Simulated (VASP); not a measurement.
**What goes wrong when MoP is relaxed with a bad input**

Some relaxations of MoP get a fault in the input on purpose. Which of them show, and how? The starting structure is a measured crystal structure from the Crystallography Open Database. The first relaxation on each setting starts from this cell expanded by 3 % in volume.

Calculated with VASP 6.6.1; Kohn-Sham DFT with plane waves and PAW; PBEsol.

## 1. Set-up

Symmetry: P-6m2, No. 187, hexagonal system. The conventional cell has a = 3.223 Å, b = 3.223 Å, c = 3.191 Å, α = 90.00°, β = 90.00°, γ = 120.00°. Nearest to Mo lie 6 P at 2.45 Å. P has 6 Mo at 2.45 Å nearest. Farther neighbours are not listed.

As a file:

```cif
data_structure
_symmetry_space_group_name_H-M 'P-6m2'
_symmetry_Int_Tables_number 187
_cell_length_a 3.2230
_cell_length_b 3.2230
_cell_length_c 3.1910
_cell_angle_alpha 90.000
_cell_angle_beta 90.000
_cell_angle_gamma 120.000
_cell_volume 28.71
loop_
_atom_site_label
_atom_site_type_symbol
_atom_site_symmetry_multiplicity
_atom_site_Wyckoff_symbol
_atom_site_fract_x
_atom_site_fract_y
_atom_site_fract_z
_atom_site_occupancy
Mo1 Mo 1 a 0.00000 0.00000 0.00000 1
P1 P 1 d 0.33333 0.66667 0.50000 1
```

## 2. Reference relaxation

This run starts from the cell of an earlier relaxation, which isn't shown; the restart sets up the plane waves anew.

INCAR reads:

```
SYSTEM = MoP
PREC = Accurate
ENCUT = 450
EDIFF = 1E-06
NELM = 100
ISMEAR = 0
SIGMA = 0.05
LREAL = .FALSE.
ALGO = Normal
GGA = PS
NBANDS = 27
ISPIN = 2
MAGMOM = 1 -1 0 0
LASPH = .TRUE.
LMAXMIX = 4
LORBIT = 11
LWAVE = .FALSE.
LCHARG = .FALSE.
KPAR = 8
IBRION = 2
NSW = 50
ISIF = 3
EDIFFG = -0.006
```

POSCAR reads:

```
MoP
1.0
    3.2079628850      0.0000000000      0.0000000000
   -1.6039814426      2.7781773528      0.0000000000
    0.0000000000      0.0000000000      6.3496543933
Mo P
2 2
Direct
    0.0000000000      0.0000000000      0.0000000000
    0.0000000000      0.0000000000      0.5000000000
    0.3333333333      0.6666666667      0.2500000000
    0.3333333333      0.6666666667      0.7500000000
```

KPOINTS reads:

```
Automatic mesh
0
Gamma
12 12 6
0 0 0
```

The projector-augmented-wave data sets are Mo_sv and P (PBE family, release 64).

Run with:

```
$ mpirun -np 8 vasp_std
```

Log:

```text
[banner, memory and clock lines left out]
running    8 mpi-ranks, on    1 nodes
 distrk:  each k-point on    1 cores,    8 groups
 distr:  one band on    1 cores,    1 groups

 POSCAR found type information on POSCAR MoP
 POSCAR found :  2 types and       4 ions
|                                                                             |
|           W    W    AA    RRRRR   N    N  II  N    N   GGGG   !!!           |
|           W    W   A  A   R    R  NN   N  II  NN   N  G    G  !!!           |
|           W    W  A    A  R    R  N N  N  II  N N  N  G       !!!           |
|           W WW W  AAAAAA  RRRRR   N  N N  II  N  N N  G  GGG   !            |
|           WW  WW  A    A  R   R   N   NN  II  N   NN  G    G                |
|           W    W  A    A  R    R  N    N  II  N    N   GGGG   !!!           |
|                                                                             |
|     For optimal performance we recommend to set                             |
|       NCORE = 2 up to number-of-cores-per-socket                            |
|     NCORE specifies how many cores store one orbital (NPAR=cpu/NCORE).      |
|     This setting can greatly improve the performance of VASP for DFT.       |
|     The default, NCORE=1 might be grossly inefficient on modern             |
|     multi-core architectures or massively parallel machines. Do your        |
|     Unfortunately you need to use the default for GW and RPA                |
|     calculations (for HF NCORE is supported but not extensively tested      |
|     yet).                                                                   |
|                                                                             |

|                                                                             |
|               ----> ADVICE to this user running VASP <----                  |
|                                                                             |
|     You enforced a specific xc type in the INCAR file but a different       |
|     [... a line on the potential file left out ...]
|     I HOPE YOU KNOW WHAT YOU ARE DOING!                                     |
|                                                                             |

 LDA part: xc-table for (Slater+PW92), standard interpolation
 POSCAR, INCAR and KPOINTS ok, starting setup
 FFT: planning ... GRIDC
 FFT: planning ... GRID_SOFT
 FFT: planning ... GRID
 WAVECAR not read
 entering main loop
       N       E                     dE             d eps       ncg     rms          rms(c)
DAV:   1     0.293036369293E+03    0.29304E+03   -0.19719E+04  8272   0.125E+03
DAV:   2    -0.296530735866E+02   -0.32269E+03   -0.31555E+03  9293   0.376E+02
DAV:   3    -0.398568546243E+02   -0.10204E+02   -0.10007E+02 10323   0.616E+01
DAV:   4    -0.399698177972E+02   -0.11296E+00   -0.11266E+00  9673   0.624E+00
DAV:   5    -0.399709579030E+02   -0.11401E-02   -0.11399E-02  9779   0.639E-01    0.338E+01
DAV:   6    -0.381317658844E+02    0.18392E+01   -0.92652E+00  9144   0.194E+01    0.860E+00
DAV:   7    -0.381230422187E+02    0.87237E-02   -0.61295E-01  8818   0.501E+00    0.720E+00
DAV:   8    -0.381068200291E+02    0.16222E-01   -0.31537E-02  9825   0.101E+00    0.316E+00
DAV:   9    -0.380971045229E+02    0.97155E-02   -0.24530E-02  9453   0.967E-01    0.350E-01
DAV:  10    -0.380975809961E+02   -0.47647E-03   -0.16557E-03  8841   0.285E-01    0.166E-01
DAV:  11    -0.380976270113E+02   -0.46015E-04   -0.30473E-04  9927   0.112E-01    0.855E-02
DAV:  12    -0.380976331401E+02   -0.61288E-05   -0.24872E-05  9059   0.309E-02    0.306E-02
DAV:  13    -0.380976361446E+02   -0.30045E-05   -0.11431E-05  9033   0.198E-02    0.117E-02
DAV:  14    -0.380976359054E+02    0.23911E-06   -0.66486E-07  4712   0.597E-03
   1 F= -.38097636E+02 E0= -.38096633E+02  d E =-.380976E+02  mag=    -0.0000
 curvature:   0.00 expect dE= 0.000E+00 dE for cont linesearch  0.000E+00
 trial: gam= 0.00000 g(F)=  0.864E-50 g(S)=  0.587E-05 ort = 0.000E+00 (trialstep = 0.100E+01)
 search vector abs. value=  0.587E-05
 reached required accuracy - stopping structural energy minimisation
```

Run time: 14 s. Hardware: 8 MPI ranks of AMD EPYC 9R45, shared host; peak memory 2.1 GiB.

Lines that name or quote the potential files are left out of all logs, and their timing lines are given in words.

OUTCAR, selected parts (step 2):

```text
ion  position               nearest neighbor table
   1  0.000  0.000  0.000-   3 2.44   4 2.44   3 2.44   4 2.44   3 2.44   4 2.44   2 3.17   2 3.17

  LATTYP: Found a hexagonal cell.
 ALAT       =     3.2079628850
 C/A-ratio  =     1.9793416012

 Subroutine GETGRP returns: Found 12 space group operations
 (whereof 12 operations were pure point group operations)

The static configuration has the point symmetry D_3h.

 Found     76 irreducible k-points:

   k-points           NKPTS =     76   k-points in BZ     NKDIM =     76   number of bands    NBANDS=     27

   dimension x,y,z NGX =    24 NGY =   24 NGZ =   48
   dimension x,y,z NGXF=    48 NGYF=   48 NGZF=   96

   ENCUT  =  450.0 eV  33.07 Ry    5.75 a.u.   5.55  5.55 10.98*2*pi/ulx,y,z

   NELECT =      38.0000    total number of electrons

 k-points in reciprocal lattice and weights: Automatic mesh
   0.00000000  0.00000000  0.00000000       0.001
   0.08333333  0.00000000  0.00000000       0.007
   0.16666667 -0.00000000  0.00000000       0.007
   0.25000000 -0.00000000  0.00000000       0.007
   0.33333333  0.00000000  0.00000000       0.007
   0.41666667  0.00000000  0.00000000       0.007
   0.50000000 -0.00000000  0.00000000       0.003
   0.08333333  0.08333333  0.00000000       0.007
   0.16666667  0.08333333  0.00000000       0.014
[...]
0.33333333  0.25000000  0.50000000       0.014
   0.33333333  0.33333333  0.50000000       0.002

 average (electrostatic) potential at core
       1 -69.5440       2 -69.5440       3 -77.0515       4 -77.0515

 E-fermi :  12.0552

 spin component 1
 k-point     1 :       0.0000    0.0000    0.0000
  band No.  band energies     occupation
    ...
     15       9.2870      1.00000
     16       9.2870      1.00000
     17      10.3130      1.00000
     18      10.3130      1.00000
     19      11.3685      1.00000
     20      12.3373      0.00000
     21      12.3373      0.00000
     22      13.4142      0.00000
     23      15.0192      0.00000
     24      15.0192      0.00000
    ...

 k-point     2 :       0.0833    0.0000    0.0000
  band No.  band energies     occupation
    ...
     15       9.1163      1.00000
     16       9.1341      1.00000
     17      10.1698      1.00000
     18      10.4628      1.00000
     19      10.6716      1.00000
     20      12.2837      0.00000
     21      13.1338      0.00000
     22      13.4761      0.00000
     23      14.8267      0.00000
     24      15.3211      0.00000
    ...

 k-point     3 :       0.1667   -0.0000    0.0000
  band No.  band energies     occupation
    ...
     15       8.7129      1.00000
     16       9.1202      1.00000
     17       9.7849      1.00000
     18       9.8796      1.00000
     19      10.8993      1.00000
     20      12.1419      0.00712
     21      13.6205      0.00000
     22      14.2880      0.00000
     23      14.5694      0.00000
     24      14.6536      0.00000
    ...

 k-point     4 :       0.2500   -0.0000    0.0000
  band No.  band energies     occupation
    ...
     16       9.0472      1.00000
     17       9.6020      1.00000
     18       9.7316      1.00000
     19      11.5790      1.00000
     20      11.9580      0.99702
     21      13.7826      0.00000
     22      13.8400      0.00000
     23      14.5925      0.00000
     24      14.8204      0.00000
     25      15.3644      0.00000
    ...

 k-point     5 :       0.3333    0.0000    0.0000
  band No.  band energies     occupation
    ...
     15       8.5021      1.00000
     16       8.5431      1.00000
     17       9.9801      1.00000
     18      10.1448      1.00000
     19      11.7841      1.00000
     20      12.4057      0.00000
     21      13.6989      0.00000
     22      13.9115      0.00000
     23      14.2977      0.00000
     24      14.9216      0.00000
    ...

 k-point     6 :       0.4167    0.0000    0.0000
  band No.  band energies     occupation
    ...
     15       8.1686      1.00000
     16       8.3091      1.00000
     17      10.5861      1.00000
     18      10.6003      1.00000
     19      11.6624      1.00000
     20      13.1743      0.00000
     21      13.9316      0.00000
     22      13.9562      0.00000
     23      14.1348      0.00000
     24      15.4070      0.00000
    ...

  Total       -0.0149150     -0.0149150     -0.0064725      0.0000000     -0.0000000      0.0000000
  in kB       -0.4222740     -0.4222740     -0.1832495      0.0000000     -0.0000000      0.0000000
  external PRESSURE =      -0.3425991 kB  Pullay stress =       0.0000000 kB

  energy-cutoff  :      450.00
  volume of cell :       56.59
      direct lattice vectors                 reciprocal lattice vectors
     3.207962885  0.000000000  0.000000000     0.311724305  0.179974111  0.000000000
    -1.603981443  2.778177353  0.000000000     0.000000000  0.359948223  0.000000000
     0.000000000  0.000000000  6.349654393     0.000000000  0.000000000  0.157488886

 POSITION                                       TOTAL-FORCE (eV/Angst)
 -----------------------------------------------------------------------------------
      0.00000      0.00000      0.00000         0.000000     -0.000000      0.000000
      0.00000      0.00000      3.17483        -0.000000      0.000000     -0.000000
     -0.00000      1.85212      1.58741         0.000000      0.000000     -0.000000
     -0.00000      1.85212      4.76224        -0.000000      0.000000     -0.000000
 -----------------------------------------------------------------------------------
    total drift:                                0.000000     -0.000000      0.000000

  FREE ENERGIE OF THE ION-ELECTRON SYSTEM (eV)
  ---------------------------------------------------
  free  energy   TOTEN  =       -38.0976359054 eV

  energy  without entropy=      -38.0956293819  energy(sigma->0) =      -38.09663264

 reached required accuracy - stopping structural energy minimisation

 total charge
# of ion       s       p       d       tot
------------------------------------------
    1        2.279   6.200   4.160  12.638
    2        2.279   6.200   4.160  12.638
    3        1.010   1.511   0.000   2.521
    4        1.010   1.511   0.000   2.521
--------------------------------------------------
tot          6.578  15.422   8.319  30.320

 magnetization (x)
# of ion       s       p       d       tot
------------------------------------------
    1       -0.000   0.000   0.000   0.000
    2        0.000  -0.000  -0.000  -0.000
    3        0.000   0.000   0.000   0.000
    4        0.000   0.000   0.000   0.000
--------------------------------------------------
tot          0.000   0.000   0.000   0.000

[... 1 further part left out ...]
```

CONTCAR:

```
MoP
   1.00000000000000
     3.2079628850000002    0.0000000000000000    0.0000000000000000
    -1.6039814426000001    2.7781773528000002    0.0000000000000000
     0.0000000000000000    0.0000000000000000    6.3496543932999998
  Mo              P
     2     2
Direct
     0.0000000000000000    0.0000000000000000    0.0000000000000000
     0.0000000000000000    0.0000000000000000    0.5000000000000000
     0.3333333332999970    0.6666666667000030    0.2500000000000000
     0.3333333332999970    0.6666666667000030    0.7500000000000000
```

The PAW data sets were made with PBE, which is usual practice but a small mismatch for other functionals. The run keeps the 12 symmetry operations of its start, so it cannot find a distortion of lower symmetry.

The reference relaxation ends at 14.147 Å³ an atom. Pressures at 0.985 and 1.015 times this volume, from two more relaxations that aren't shown, give a bulk modulus of 233.1 GPa.

## 3. Relaxation with a loose energy criterion for the relaxation

A slip made on purpose: a loose energy criterion for the relaxation. Against step 2 the input has EDIFFG = 0.1 (also changed: NELM).

INCAR: that of step 2 with these lines changed.

```diff
@@ -4,3 +4,3 @@
 EDIFF = 1E-06
-NELM = 100
+NELM = 60
 ISMEAR = 0
@@ -22,2 +22,2 @@
 ISIF = 3
-EDIFFG = -0.006
+EDIFFG = 0.1
```

POSCAR reads:

```
MoP
1.0
    3.2549129665      0.0000000000      0.0000000000
   -1.6274564833      2.8188373161      0.0000000000
    0.0000000000      0.0000000000      6.4451922285
Mo P
2 2
Direct
    0.0000000000      0.0000000000      0.0000000000
    0.0000000000      0.0000000000      0.5000000000
    0.3333333333      0.6666666667      0.2500000000
    0.3333333333      0.6666666667      0.7500000000
```

KPOINTS is that of step 2.

Run with:

```
$ mpirun -np 8 vasp_std
```

Log:

```text
[banner, memory and clock lines left out]
running    8 mpi-ranks, on    1 nodes
[...]
[... a notice as in an earlier step ...]

 [... a notice as in an earlier step ...]

 LDA part: xc-table for (Slater+PW92), standard interpolation
 POSCAR, INCAR and KPOINTS ok, starting setup
[...]
entering main loop
       N       E                     dE             d eps       ncg     rms          rms(c)
DAV:   1     0.289015378750E+03    0.28902E+03   -0.19624E+04  8328   0.125E+03
DAV:   2    -0.298278191211E+02   -0.31884E+03   -0.31157E+03  9310   0.372E+02
DAV:   3    -0.398770686558E+02   -0.10049E+02   -0.98512E+01 10457   0.607E+01
DAV:   4    -0.399934751298E+02   -0.11641E+00   -0.11613E+00  9670   0.623E+00
[...]
DAV:  12    -0.380192934100E+02   -0.59889E-05   -0.29221E-05  8990   0.340E-02    0.332E-02
DAV:  13    -0.380192953150E+02   -0.19050E-05   -0.14372E-05  9227   0.230E-02    0.141E-02
DAV:  14    -0.380192950414E+02    0.27359E-06   -0.96674E-07  4869   0.657E-03
[...]
2 F= -.37719420E+02 E0= -.37718256E+02  d E =0.299875E+00  mag=    -0.0000
 trial-energy change:    0.299875  1 .order    0.334400   -0.470203    1.139003
 step:   0.3202(harm=  0.2922)  dis= 0.00000  next Energy=   -38.095712 (dE=-0.764E-01)
[...]
N       E                     dE             d eps       ncg     rms          rms(c)
DAV:   1    -0.417055076763E+02   -0.39861E+01   -0.85425E+01  8658   0.827E+01    0.199E+01
DAV:   2    -0.384501280989E+02    0.32554E+01   -0.18292E+01  8538   0.300E+01    0.359E+00
DAV:   3    -0.381364399279E+02    0.31369E+00   -0.68265E-01  8517   0.458E+00    0.204E+00
DAV:   4    -0.380985030991E+02    0.37937E-01   -0.27892E-01  8534   0.306E+00    0.615E-01
DAV:   5    -0.380972812603E+02    0.12218E-02   -0.11242E-02 10720   0.638E-01    0.509E-01
DAV:   6    -0.380989583622E+02   -0.16771E-02   -0.12474E-03  8872   0.231E-01    0.117E-01
DAV:   7    -0.380990369605E+02   -0.78598E-04   -0.12179E-04  9837   0.776E-02    0.427E-02
DAV:   8    -0.380990319585E+02    0.50021E-05   -0.60818E-06  8565   0.156E-02    0.219E-02
DAV:   9    -0.380990312993E+02    0.65914E-06   -0.90156E-06  7538   0.124E-02
   3 F= -.38099031E+02 E0= -.38097985E+02  d E =-.797363E-01  mag=     0.0000
[...]
reached required accuracy - stopping structural energy minimisation
```

Wall time 33 s (8 MPI ranks); peak memory 2.3 GiB; 4.3 min of CPU time.

Parts of OUTCAR (step 3):

```text
  Total       -0.2412361     -0.2412361      0.0750870      0.0000000     -0.0000000      0.0000000
  in kB       -6.8144602     -6.8144602      2.1210651      0.0000000     -0.0000000      0.0000000
  external PRESSURE =      -3.8359518 kB  Pullay stress =       0.0000000 kB

 POSITION                                       TOTAL-FORCE (eV/Angst)
 -----------------------------------------------------------------------------------
     -0.00000      0.00000      0.00000        -0.000000      0.000000     -0.000000
     -0.00000     -0.00000      3.17014        -0.000000      0.000000      0.000000
     -0.00000      1.85558      1.58507         0.000000     -0.000000     -0.000000
     -0.00000      1.85558      4.75521        -0.000000     -0.000000      0.000000
 -----------------------------------------------------------------------------------
    total drift:                                0.000000      0.000000      0.000000

  FREE ENERGIE OF THE ION-ELECTRON SYSTEM (eV)
  ---------------------------------------------------
  free  energy   TOTEN  =       -38.0990312993 eV

  energy  without entropy=      -38.0969384623  energy(sigma->0) =      -38.09798488

 magnetization (x)
# of ion       s       p       d       tot
------------------------------------------
    1       -0.000  -0.000   0.000   0.000
    2        0.000   0.000  -0.000  -0.000
    3        0.000   0.000   0.000   0.000
    4        0.000   0.000   0.000   0.000
--------------------------------------------------
tot          0.000   0.000   0.000   0.000

[... 2 parts as in an earlier step ...]

[... 2 further parts left out ...]
[key lines of the parts left out:]
E-fermi :  12.0117
```

With a loose energy criterion for the relaxation the cell ends at 14.180 Å³ an atom, +0.23 % from the reference.

[end of part 1 of 2]

[Lines on the potential files, build, host, timing and source positions are cut from VASP's logs without a mark.]

[Logs are printed without paths, hosts, clocks, repeated set-up lines and the standing remarks that a program may print on its own settings, such as how far it seeks lower states.]

[Hosts, paths, dates, database ids (printed as entryN), source tags and the programs' standing remarks are cut or masked in the printed files.]
